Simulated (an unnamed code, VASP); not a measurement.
## CsI in two plane-wave programs

Wanted: the spread between two codes on one cell, functional and k mesh. The cell is taken from a series of runs on this material, whose earlier steps may have relaxed, scaled, displaced or heated it; both programs get it as it stands.

Method: plane waves, with VASP 6.6.1 beside it; PBE, in the unnamed code.

### 1. Starting point

Symmetry: Pm-3m, No. 221, cubic system. The conventional cell has a = 4.567 Å, b = 4.567 Å, c = 4.567 Å, α = 90.00°, β = 90.00°, γ = 90.00°. Cs has 8 I at 3.95 Å nearest. Nearest to I lie 8 Cs at 3.95 Å. Farther neighbours and most contacts between anions are not listed.

### 2. The unnamed code: single point, PBE

Unnamed-code runs on PAW files that the input asks for by source.

A single point takes one fixed geometry, so differences don't come from the geometry; what else differs is listed under the comparison.

File input.yaml:

```yaml
crystal:
  lattice:
    - [-4.5667, 4.5667, 4.5667]
    - [4.5667, -4.5667, 4.5667]
    - [4.5667, 4.5667, 4.5667]
  atoms:
    - { symbol: Cs, position: [0.0, 0.0, 0.0] }
    - { symbol: Cs, position: [0.5, 0.5, 0.0] }
    - { symbol: Cs, position: [0.5, 0.0, 0.5] }
    - { symbol: Cs, position: [0.0, 0.5, 0.5] }
    - { symbol: I, position: [0.0, 0.0, 0.5] }
    - { symbol: I, position: [0.5, 0.5, 0.5] }
    - { symbol: I, position: [0.5, 0.0, 0.0] }
    - { symbol: I, position: [0.0, 0.5, 0.0] }
kpoints:
  mp_grid: { grid: [4, 4, 4] }
scf:
  occupations: { method: fermi_dirac, width: 0.02 }
  n_extra_bands: 8
hamiltonian:
  xc: pbe
  pseudopotentials: { kind: paw, source: dft }
output:
  forces: true
  core_levels:
    shells: { Cs: ["3d"], I: ["3d"] }
    counted_from: conduction_bottom
    add_spin: true
```

Launch:

```
dft run input.yaml --threads 4 --pin off --max-ram 8192MiB --backend cpu --events-out ev --progress --plain --runs-dir out
```

Numbers of over 12 decimals in the logs are rounded to 6 here.

The log of the run:

```text
scf.n_extra_bands = 8 over 52 filled bands (N_el = 104.0): the run solves 60 bands
Engine: dft, aarch64-unknown-linux-gnu
Pseudopotentials: kind: paw
Pseudopotential: Cs, paw, valence charge 9, recommended cutoff 520 eV (normal), Cs.paw
Pseudopotential: I, paw, valence charge 17, recommended cutoff 520 eV (normal), I.paw
Functional definition: PBE
  parameter kappa = 0.804
  parameter beta = 0.066725
  exchange = pbe_x(kappa = kappa, mu = beta*pi^2/3)
  correlation = pbe_c(beta = beta)
Crystal: 8 atoms, lattice volume = 380.950 Å³
Basis set: ecut = 520 eV, 10185 PW (Γ), exchange–correlation on 120×120×120 points (8 copies of the dense FFT grid, shifted against one another)
Bands: 60, of which v1, the nominal top of the filled ones, is band 52 counted from 1 (51 counted from 0)
Symmetry: 192 space group operations
Space group: Pm-3m (ITA 221), of the structure as read, at distance tolerance 7.2e-5 Å
k-points: 8 of 64
Non-local potential: Cs, projectors of the file, l = 0: 3, l = 1: 2, l = 2: 2, l = 3: 3
Non-local potential: I, projectors of the file, l = 0: 2, l = 1: 2, l = 2: 3, l = 3: 2
PAW form: soft (Blöchl's): semilocal exchange-correlation on the pseudo side does not see the compensation charge
PAW one-centre angular grid: Cs, 194 points (default); XC on 64 Gauss nodes
PAW one-centre angular grid: I, 590 points (default); XC on 64 Gauss nodes
Initial density: superposition of atomic densities (chi_scale 0.1, normalization cell, long waves kept (reshape's long-wave potential 0.00 eV rms))
Initial wavefunctions: pseudopotential atomic-orbital guess
Functional: x = pbe(κ = 0.804, μ = 0.219515), c = pbe(β = 0.066725)
SCF iter   1: F=—  HF=-52863.088341 eV  |F-HF|=—  |Δ(HF+E_count)|=         —  Δρ=3.34e-2  dr2=1.13e1  ethr=3.10e-3  ⟨swp⟩=26.4  Hψ=3852  notcnv=0
preconditioner: auto → Resta (q_TF=auto, 2.197 Å⁻¹)  ε∞=3.1  [insulator: Δε(μ)=2.408 eV  Ē_g=9.789 eV  σ=0.020 eV  W_gap=1.00  n_scr=78 (ndim 8)  ℏωp=14.2 eV  f_vac=0.000  D(μ)=0.00/eV (n_scr^D=0)  ε∞_Penn≈3.1]
SCF iter   2: F=—  HF=-52859.126111 eV  |F-HF|=—  |Δ(HF+E_count)|=    3.96e0  Δρ=1.22e-2  dr2=1.57e0  ethr=3.10e-3  ⟨swp⟩=5.6  Hψ=1347  notcnv=0  defer=17
SCF iter   3: F=—  HF=-52858.420025 eV  |F-HF|=—  |Δ(HF+E_count)|=   7.06e-1  Δρ=3.70e-3  dr2=9.13e-2  ethr=1.51e-3  ⟨swp⟩=5.8  Hψ=1033  notcnv=0  defer=17
SCF iter   4: F=—  HF=-52858.416503 eV  |F-HF|=—  |Δ(HF+E_count)|=   3.52e-3  Δρ=1.30e-3  dr2=7.48e-3  ethr=8.78e-5  ⟨swp⟩=6.1  Hψ=1468  notcnv=0  defer=17
SCF iter   5: F=—  HF=-52858.420847 eV  |F-HF|=—  |Δ(HF+E_count)|=   4.34e-3  Δρ=1.84e-4  dr2=2.07e-4  ethr=7.20e-6  ⟨swp⟩=4.5  Hψ=1105  notcnv=0  defer=17
SCF iter   6: F=—  HF=-52858.421147 eV  |F-HF|=—  |Δ(HF+E_count)|=   3.00e-4  Δρ=5.42e-5  dr2=1.65e-5  ethr=1.99e-7  ⟨swp⟩=3.8  Hψ=1115  notcnv=0  defer=17
SCF iter   7: F=—  HF=-52858.420823 eV  |F-HF|=—  |Δ(HF+E_count)|=   3.24e-4  Δρ=1.16e-5  dr2=4.99e-7  ethr=1.58e-8  ⟨swp⟩=4.1  Hψ=1113  notcnv=0  defer=17
SCF iter   8: F=-52858.420824 eV  HF=-52858.420824 eV  |F-HF|=6.39e-9  |Δ(HF+E_count)|=   9.26e-7  Δρ=3.10e-6  dr2=2.10e-8  ethr=9.62e-11  ⟨swp⟩=29.5  Hψ=4357  notcnv=0
SCF 1 converged in 8 iterations: F = -52858.420824 eV  dr2 = 2.10e-8
  greatest PAW one-centre occupation: 0.992 electrons in one spin orbital (limit 2), on the I atom at site 7 (counted from 0), in its partial waves of l = 2
── core hole 1/2: 3d of Cs 0 ──
── 3d of Cs 0: 726.535 eV over the cell without the hole, in 13 iterations ──
── core hole 2/2: 3d of I 4 ──
── 3d of I 4: 621.339 eV over the cell without the hole, in 10 iterations ──
SCF converged after 8 iterations
Free energy (F): -52858.420824 eV
Harris-Foulkes:  -52858.420824 eV  (|F-HF|=6.39e-9)
Internal energy: -52858.420824 eV  (E = F + TS)
E sigma→0 (E₀):  -52858.420824 eV
Fermi energy:    5.954778 eV
--- Per-component energies (eV) ---
  E_band       = -1734.776294
  E_kinetic    = 1648.811436
  E_local      = -14204.581965  (includes V_loc(G=0)·N_el)
  E_nonlocal   = 3853.350332
  E_hartree    = 4883.859467
  E_xc         = -1318.705360
  E_vxc        = -1037.164582  (∫ρ·V_xc dr)
  E_paw        = -39553.194325  (= ΣΔE_a)
  E_vpaw       = -1762.903812  (= ΣTr[D̂ρ^β])
  E_aug_tail   = 0.000024  (compensation charges beyond the density's cutoff)
  E_ewald      = -8167.960433
  E_smearing   = -0.000000  (= −TS)
  E_closure    = 0.000000  (closes the sum)
  Σ components = -52858.420824   (vs F -52858.420824, Δ=0.00e0)
--- Forces (eV/Å), atoms counted from 1 ---
  atom   1  Cs     0.00000000    -0.00000000    -0.00000000
  atom   2  Cs     0.00000000    -0.00000000     0.00000000
  atom   3  Cs     0.00000000     0.00000000     0.00000000
  atom   4  Cs     0.00000000    -0.00000000    -0.00000000
  atom   5  I      0.00000000    -0.00000000     0.00000000
  atom   6  I      0.00000000    -0.00000000     0.00000000
  atom   7  I      0.00000000    -0.00000000     0.00000000
  atom   8  I      0.00000000    -0.00000000     0.00000000
  max |Σ_I F_I| component: 4.22e-28 eV/Å
--- Band table (eV; the first three rows and the last of 8) ---
  k-point 0: bands = [... 48 lower, 3.9122, 3.9975, 3.9975, 3.9975, 7.8865, 8.1920, 8.1920, 8.2560, ... 4 higher]
  k-point 1: bands = [... 48 lower, 3.7514, 3.7514, 3.8777, 3.9330, 8.4480, 8.5704, 8.6110, 8.7191, ... 4 higher]
  k-point 2: bands = [... 48 lower, 3.5177, 3.5177, 3.8577, 3.8577, 9.0196, 9.0196, 9.2409, 9.2409, ... 4 higher]
  k-point 7: bands = [... 48 lower, 3.7611, 3.7611, 3.7611, 3.7611, 9.2079, 9.2079, 9.2079, 10.5003, ... 4 higher]
--- Core levels from the conduction bottom, as differences alone (as output.core_levels.counted_from types it; a hole's nearest image at 7.9 Å) ---
  the holes have spin, beside a run without
  atom         alike  shell      binding/eV   shift/eV difference/eV images/eV   SCF
  Cs 0             4     3d               –     +0.000       726.535         –    13
  I 4              4     3d               –     +0.000       621.339         –    10
  the dataset of Cs with a 3d hole: scattering error 0.014 eV; free atom: scalar-relativistic, large components (the file's core density is near none of the free atoms compared)
  the two lines of Cs's 3d: 3d3/2 +8.338 eV and 3d5/2 -5.559 eV off its levels, 2 : 3 in strength
  the dataset of I with a 3d hole: scattering error 0.003 eV; free atom: Dirac core, large and small components
  the two lines of I's 3d: 3d3/2 +6.869 eV and 3d5/2 -4.579 eV off its levels, 2 : 3 in strength
```

Elapsed: 44 s, on 4 threads of Arm Neoverse V2, shared host; peak memory 1.5 GiB.

### 3. VASP: single point, PBE

The same cell, functional, mesh and smearing now go to VASP, with its own data sets.

Lines of VASP's logs that name or quote its potential files are left out.

File INCAR:

```
  PREC = Accurate
  ENCUT = 520
  EDIFF = 1E-6
  ISMEAR = -1
  SIGMA = 0.02
  LREAL = F
  LASPH = T
  NELM = 100
  ALGO = Normal
  ISIF = 2
  LWAVE = F
  LCHARG = T
  GGA = PE
  LELF = T
  LVHAR = T
  NBANDS = 42
```

File POSCAR:

```
CsI
1.0
   -4.5667000000      4.5667000000      4.5667000000
    4.5667000000     -4.5667000000      4.5667000000
    4.5667000000      4.5667000000      4.5667000000
Cs I
4 4
Direct
    0.0000000000      0.0000000000      0.0000000000
    0.5000000000      0.5000000000      0.0000000000
    0.5000000000      0.0000000000      0.5000000000
    0.0000000000      0.5000000000      0.5000000000
    0.0000000000      0.0000000000      0.5000000000
    0.5000000000      0.5000000000      0.5000000000
    0.5000000000      0.0000000000      0.0000000000
    0.0000000000      0.5000000000      0.0000000000
```

File KPOINTS:

```
Automatic mesh
0
Gamma
  4 4 4
```

PAW data sets: Cs_sv and I (PBE family, release 64).

Launch:

```
mpirun -np 1 vasp_std > vasp.out
```

The log of the run:

```text
[banner, memory and clock lines left out]
POSCAR found type information on POSCAR CsI
 POSCAR found :  2 types and       8 ions
 LDA part: xc-table for (Slater+PW92), standard interpolation
 POSCAR, INCAR and KPOINTS ok, starting setup
 FFT: planning ... GRIDC
 FFT: planning ... GRID_SOFT
 FFT: planning ... GRID
 WAVECAR not read
 entering main loop
N       E                     dE             d eps       ncg     rms          rms(c)
DAV:   1     0.442406985389E+03    0.44241E+03   -0.24358E+04   672   0.124E+03
DAV:   2     0.247479975879E+02   -0.41766E+03   -0.40341E+03   914   0.202E+02
DAV:   3    -0.213495134773E+02   -0.46098E+02   -0.45966E+02   820   0.755E+01
DAV:   4    -0.222490520416E+02   -0.89954E+00   -0.89865E+00   806   0.128E+01
DAV:   5    -0.222664021850E+02   -0.17350E-01   -0.17347E-01   838   0.177E+00    0.320E+00
DAV:   6    -0.217904345246E+02    0.47597E+00   -0.71936E-01   784   0.220E+00    0.244E+00
DAV:   7    -0.216932643005E+02    0.97170E-01   -0.69914E-01   816   0.216E+00    0.133E+00
DAV:   8    -0.217087202354E+02   -0.15456E-01   -0.57880E-02   772   0.815E-01    0.236E-01
DAV:   9    -0.217090653671E+02   -0.34513E-03   -0.12438E-02   796   0.316E-01    0.135E-01
DAV:  10    -0.217093322188E+02   -0.26685E-03   -0.20061E-03   786   0.168E-01    0.749E-02
DAV:  11    -0.217093753769E+02   -0.43158E-04   -0.14525E-04   812   0.483E-02    0.176E-02
DAV:  12    -0.217093767660E+02   -0.13891E-05   -0.61354E-06   782   0.891E-03    0.167E-02
DAV:  13    -0.217093767623E+02    0.37644E-08   -0.18037E-05   770   0.135E-02    0.103E-02
DAV:  14    -0.217093770268E+02   -0.26457E-06   -0.14138E-06   498   0.426E-03
   1 F= -.21709377E+02 E0= -.21709377E+02  d E =-.956265E-12
```

Hardware: 1 MPI rank of an x86-64 processor (model not recorded), shared host.

Parts of OUTCAR (step 3):

```text
 ion  position               nearest neighbor table
   1  0.000  0.000  0.000-
   2  0.500  0.500  0.000-
   3  0.500  0.000  0.500-
   4  0.000  0.500  0.500-
   5  0.000  0.000  0.500-
   6  0.500  0.500  0.500-
   7  0.500  0.000  0.000-
   8  0.000  0.500  0.000-

   4 primitive cells build up your supercell.

   4 primitive cells build up your supercell.

----------------------------------------------------------------------------------------

  volume of cell :      95.2374

  direct lattice vectors                    reciprocal lattice vectors
     0.000000000  0.000000000 -4.566700000     0.000000000  0.000000000 -0.218976504
    -4.566700000  0.000000000  0.000000000    -0.218976504  0.000000000  0.000000000
     0.000000000  4.566700000  0.000000000     0.000000000  0.218976504  0.000000000

 Following reciprocal coordinates:
            Coordinates               Weight
  0.000000  0.000000  0.000000      1.000000
  0.250000  0.000000  0.000000     12.000000
  0.500000  0.000000  0.000000      6.000000
  0.250000  0.250000  0.000000     24.000000
  0.250000  0.250000  0.250000      6.000000
  0.500000  0.250000  0.250000     12.000000
 -0.250000 -0.250000  0.250000      2.000000
  0.500000  0.500000  0.500000      1.000000
   k-points           NKPTS =      8   k-points in BZ     NKDIM =      8   number of bands    NBANDS=     42
   number of dos      NEDOS =    301   number of ions     NIONS =      8
   total plane-waves  NPLWV = 216000
   dimension x,y,z NGX =    60 NGY =   60 NGZ =   60
   dimension x,y,z NGXF=   120 NGYF=  120 NGZF=  120
   ions per type =               4   4
[...]
2     -19.5416      2.00000
      3     -19.5416      2.00000
      4     -19.5262      2.00000
      5      -9.8248      2.00000
      6      -9.7626      2.00000
      7      -9.7626      2.00000
      8      -9.6665      2.00000
      9      -6.5386      2.00000
     10      -6.5107      2.00000
     11      -6.5107      2.00000
     12      -6.5098      2.00000
     13      -6.3988      2.00000
     14      -6.3962      2.00000
     15      -6.3962      2.00000
     16      -6.3770      2.00000
     17      -6.2983      2.00000
     18      -6.2600      2.00000
     19      -6.2600      2.00000
     20      -6.2453      2.00000
     21      -0.2752      2.00000
     22      -0.2752      2.00000
     23      -0.2143      2.00000
     24      -0.1690      2.00000
     25      -0.0687      2.00000
     26       0.1488      2.00000
     27       0.1653      2.00000
     28       0.1653      2.00000
     29       0.4716      2.00000
     30       0.5049      2.00000
     31       0.5301      2.00000
     32       0.5301      2.00000
     33       5.8066      0.00000
     34       6.0281      0.00000
     35       6.0281      0.00000
     36       6.1153      0.00000
     37       6.2782      0.00000
     38       6.4022      0.00000
     39       6.5118      0.00000
     40       6.5118      0.00000
     41       6.8476      0.00000
     42       7.1005      0.00000

 k-point     5 :       0.2500    0.2500    0.2500
  band No.  band energies     occupation
      1     -19.5649      2.00000
      2     -19.5414      2.00000
      3     -19.5414      2.00000
      4     -19.5198      2.00000
      5      -9.8496      2.00000
      6      -9.7704      2.00000
      7      -9.7704      2.00000
      8      -9.6231      2.00000
      9      -6.5862      2.00000
     10      -6.5862      2.00000
     11      -6.5213      2.00000
     12      -6.5213      2.00000
     13      -6.4377      2.00000
     14      -6.4377      2.00000
     15      -6.3575      2.00000
     16      -6.3531      2.00000
     17      -6.2462      2.00000
     18      -6.2462      2.00000
     19      -6.1945      2.00000
     20      -6.1945      2.00000
     21      -0.4037      2.00000
     22      -0.4037      2.00000
     23      -0.2752      2.00000
     24      -0.2752      2.00000
     25      -0.1267      2.00000
     26       0.0656      2.00000
     27       0.2244      2.00000
     28       0.2244      2.00000
     29       0.6488      2.00000
     30       0.6488      2.00000
     31       0.6860      2.00000
     32       0.6860      2.00000
     33       5.3604      0.00000
     34       5.7620      0.00000
     35       5.7620      0.00000
     36       5.8049      0.00000
     37       6.1691      0.00000
     38       6.2556      0.00000
     39       6.3379      0.00000
     40       6.3379      0.00000
     41       7.1982      0.00000
     42       7.2409      0.00000

 k-point     6 :       0.5000    0.2500    0.2500
  band No.  band energies     occupation
      1     -19.5528      2.00000
      2     -19.5528      2.00000
      3     -19.5460      2.00000
      4     -19.5155      2.00000
      5      -9.8342      2.00000
      6      -9.8342      2.00000
      7      -9.8094      2.00000
      8      -9.6034      2.00000
      9      -6.5543      2.00000
     10      -6.5059      2.00000
     11      -6.4849      2.00000
     12      -6.4673      2.00000
     13      -6.4306      2.00000
     14      -6.4306      2.00000
     15      -6.2862      2.00000
     16      -6.2751      2.00000
     17      -6.2751      2.00000
     18      -6.2624      2.00000
     19      -6.2173      2.00000
     20      -6.2173      2.00000
     21      -0.5665      2.00000
     22      -0.5000      2.00000
     23      -0.5000      2.00000
     24      -0.3881      2.00000
     25      -0.3668      2.00000
     26      -0.2117      2.00000
     27       0.3779      2.00000
     28       0.4703      2.00000
     29       0.4703      2.00000
     30       0.5739      2.00000
     31       0.6185      2.00000
     32       0.6185      2.00000
     33       5.8849      0.00000
     34       5.8849      0.00000
     35       6.2149      0.00000
     36       6.5695      0.00000
     37       6.5695      0.00000
     38       6.8754      0.00000
     39       6.9406      0.00000
     40       6.9434      0.00000
     41       7.1924      0.00000
     42       7.1974      0.00000

 k-point     7 :      -0.2500   -0.2500    0.2500
  band No.  band energies     occupation
      1     -19.5419      2.00000
      2     -19.5419      2.00000
      3     -19.5419      2.00000
      4     -19.5419      2.00000
      5      -9.7548      2.00000
      6      -9.7548      2.00000
      7      -9.7548      2.00000
      8      -9.7548      2.00000
      9      -6.4207      2.00000
     10      -6.4207      2.00000
     11      -6.4207      2.00000
     12      -6.4207      2.00000
     13      -6.4207      2.00000
     14      -6.4207      2.00000
     15      -6.4207      2.00000
     16      -6.4207      2.00000
     17      -6.3395      2.00000
     18      -6.3395      2.00000
     19      -6.3395      2.00000
     20      -6.3395      2.00000
     21       0.0857      2.00000
     22       0.0857      2.00000
     23       0.0857      2.00000
     24       0.0857      2.00000
     25       0.1186      2.00000
     26       0.1186      2.00000
     27       0.1186      2.00000
     28       0.1186      2.00000
     29       0.1186      2.00000
     30       0.1186      2.00000
     31       0.1186      2.00000
     32       0.1186      2.00000
     33       6.7865      0.00000
     34       6.7865      0.00000
     35       6.7865      0.00000
     36       6.7865      0.00000
     37       6.7865      0.00000
     38       6.7865      0.00000
     39       6.7866      0.00000
     40       6.7866      0.00000
     41       7.0219      0.00000
     42       7.0261      0.00000

------------------------ aborting loop because EDIFF is reached ----------------------------------------

  FORCE on cell =-STRESS in cart. coord.  units (eV):
  Direction    XX          YY          ZZ          XY          YZ          ZX
  --------------------------------------------------------------------------------------
  augment  -202.82936  -202.82936  -202.82936     0.00002    -0.00002    -0.00002
  -------------------------------------------------------------------------------------
  Total        1.8716767      1.8716767      1.8716767     -0.0000000     -0.0000000     -0.0000000
  in kB        7.8717986      7.8717986      7.8717986     -0.0000000     -0.0000000     -0.0000000
  external PRESSURE =       7.8717986 kB  Pullay stress =       0.0000000 kB

 VOLUME and BASIS-vectors are now :
 -----------------------------------------------------------------------------
  energy-cutoff  :      520.00
  volume of cell :      380.95
      direct lattice vectors                 reciprocal lattice vectors
    -4.566700000  4.566700000  4.566700000    -0.109488252  0.000000000  0.109488252
     4.566700000 -4.566700000  4.566700000     0.000000000 -0.109488252  0.109488252
     4.566700000  4.566700000  4.566700000     0.109488252  0.109488252  0.000000000

 POSITION                                       TOTAL-FORCE (eV/Angst)
 -----------------------------------------------------------------------------------
      0.00000      0.00000      0.00000         0.000000      0.000000      0.000000
      0.00000      0.00000      4.56670         0.000000     -0.000000     -0.000000
      0.00000      4.56670      4.56670         0.000000      0.000000     -0.000000
      4.56670      0.00000      4.56670        -0.000000     -0.000000     -0.000000
      2.28335      2.28335      2.28335        -0.000000      0.000000      0.000000
      2.28335      2.28335      6.85005        -0.000000      0.000000      0.000000
     -2.28335      2.28335      2.28335        -0.000000      0.000000     -0.000000
      2.28335     -2.28335      2.28335        -0.000000      0.000000     -0.000000
 -----------------------------------------------------------------------------------
    total drift:                               -0.000000     -0.000000     -0.000000

  FREE ENERGIE OF THE ION-ELECTRON SYSTEM (eV)
  ---------------------------------------------------
  free  energy   TOTEN  =       -21.7093770268 eV

  energy  without entropy=      -21.7093770268  energy(sigma->0) =      -21.70937703

[... 1 further part left out ...]
```

The run ends at a pressure of 0.79 GPa.

### 4. Side by side

Known differences besides the potentials themselves: the data sets hold 104 valence electrons in the unnamed code (on PAW files that the input asks for by source) and 64 in VASP. Total energies have different zeros and are not compared.

Compared:

```csv
quantity,unnamed code,VASP,difference
gap on the k mesh (eV),3.889,3.876,+0.013
```

A gap on the mesh is an upper bound, since the band edges may lie between its points.

### 5. Summary of results

```yaml
difference_in_gap_on_the_k_mesh_single_point_pbe: 0.013 eV
```

In words: The difference in gap on the k mesh is 0.013 eV (single point, PBE), within the 0.08 eV picked in this series as the mark of a large difference. The data sets hold unlike numbers of valence electrons (104 in the unnamed code and 64 in VASP), so part of the differences may come from the potentials. How closely two codes agree says nothing of how well the functional describes the real material.

[Lines on the potential files, build, host, timing and source positions are cut from VASP's logs without a mark.]

[Logs are printed without paths, hosts, clocks, repeated set-up lines and the standing remarks that a program may print on its own settings, such as how far it seeks lower states.]

[Hosts, paths, dates, database ids (printed as entryN), source tags and the programs' standing remarks are cut or masked in the printed files.]

[VASP runs that did not converge can be left out without a line of their own.]
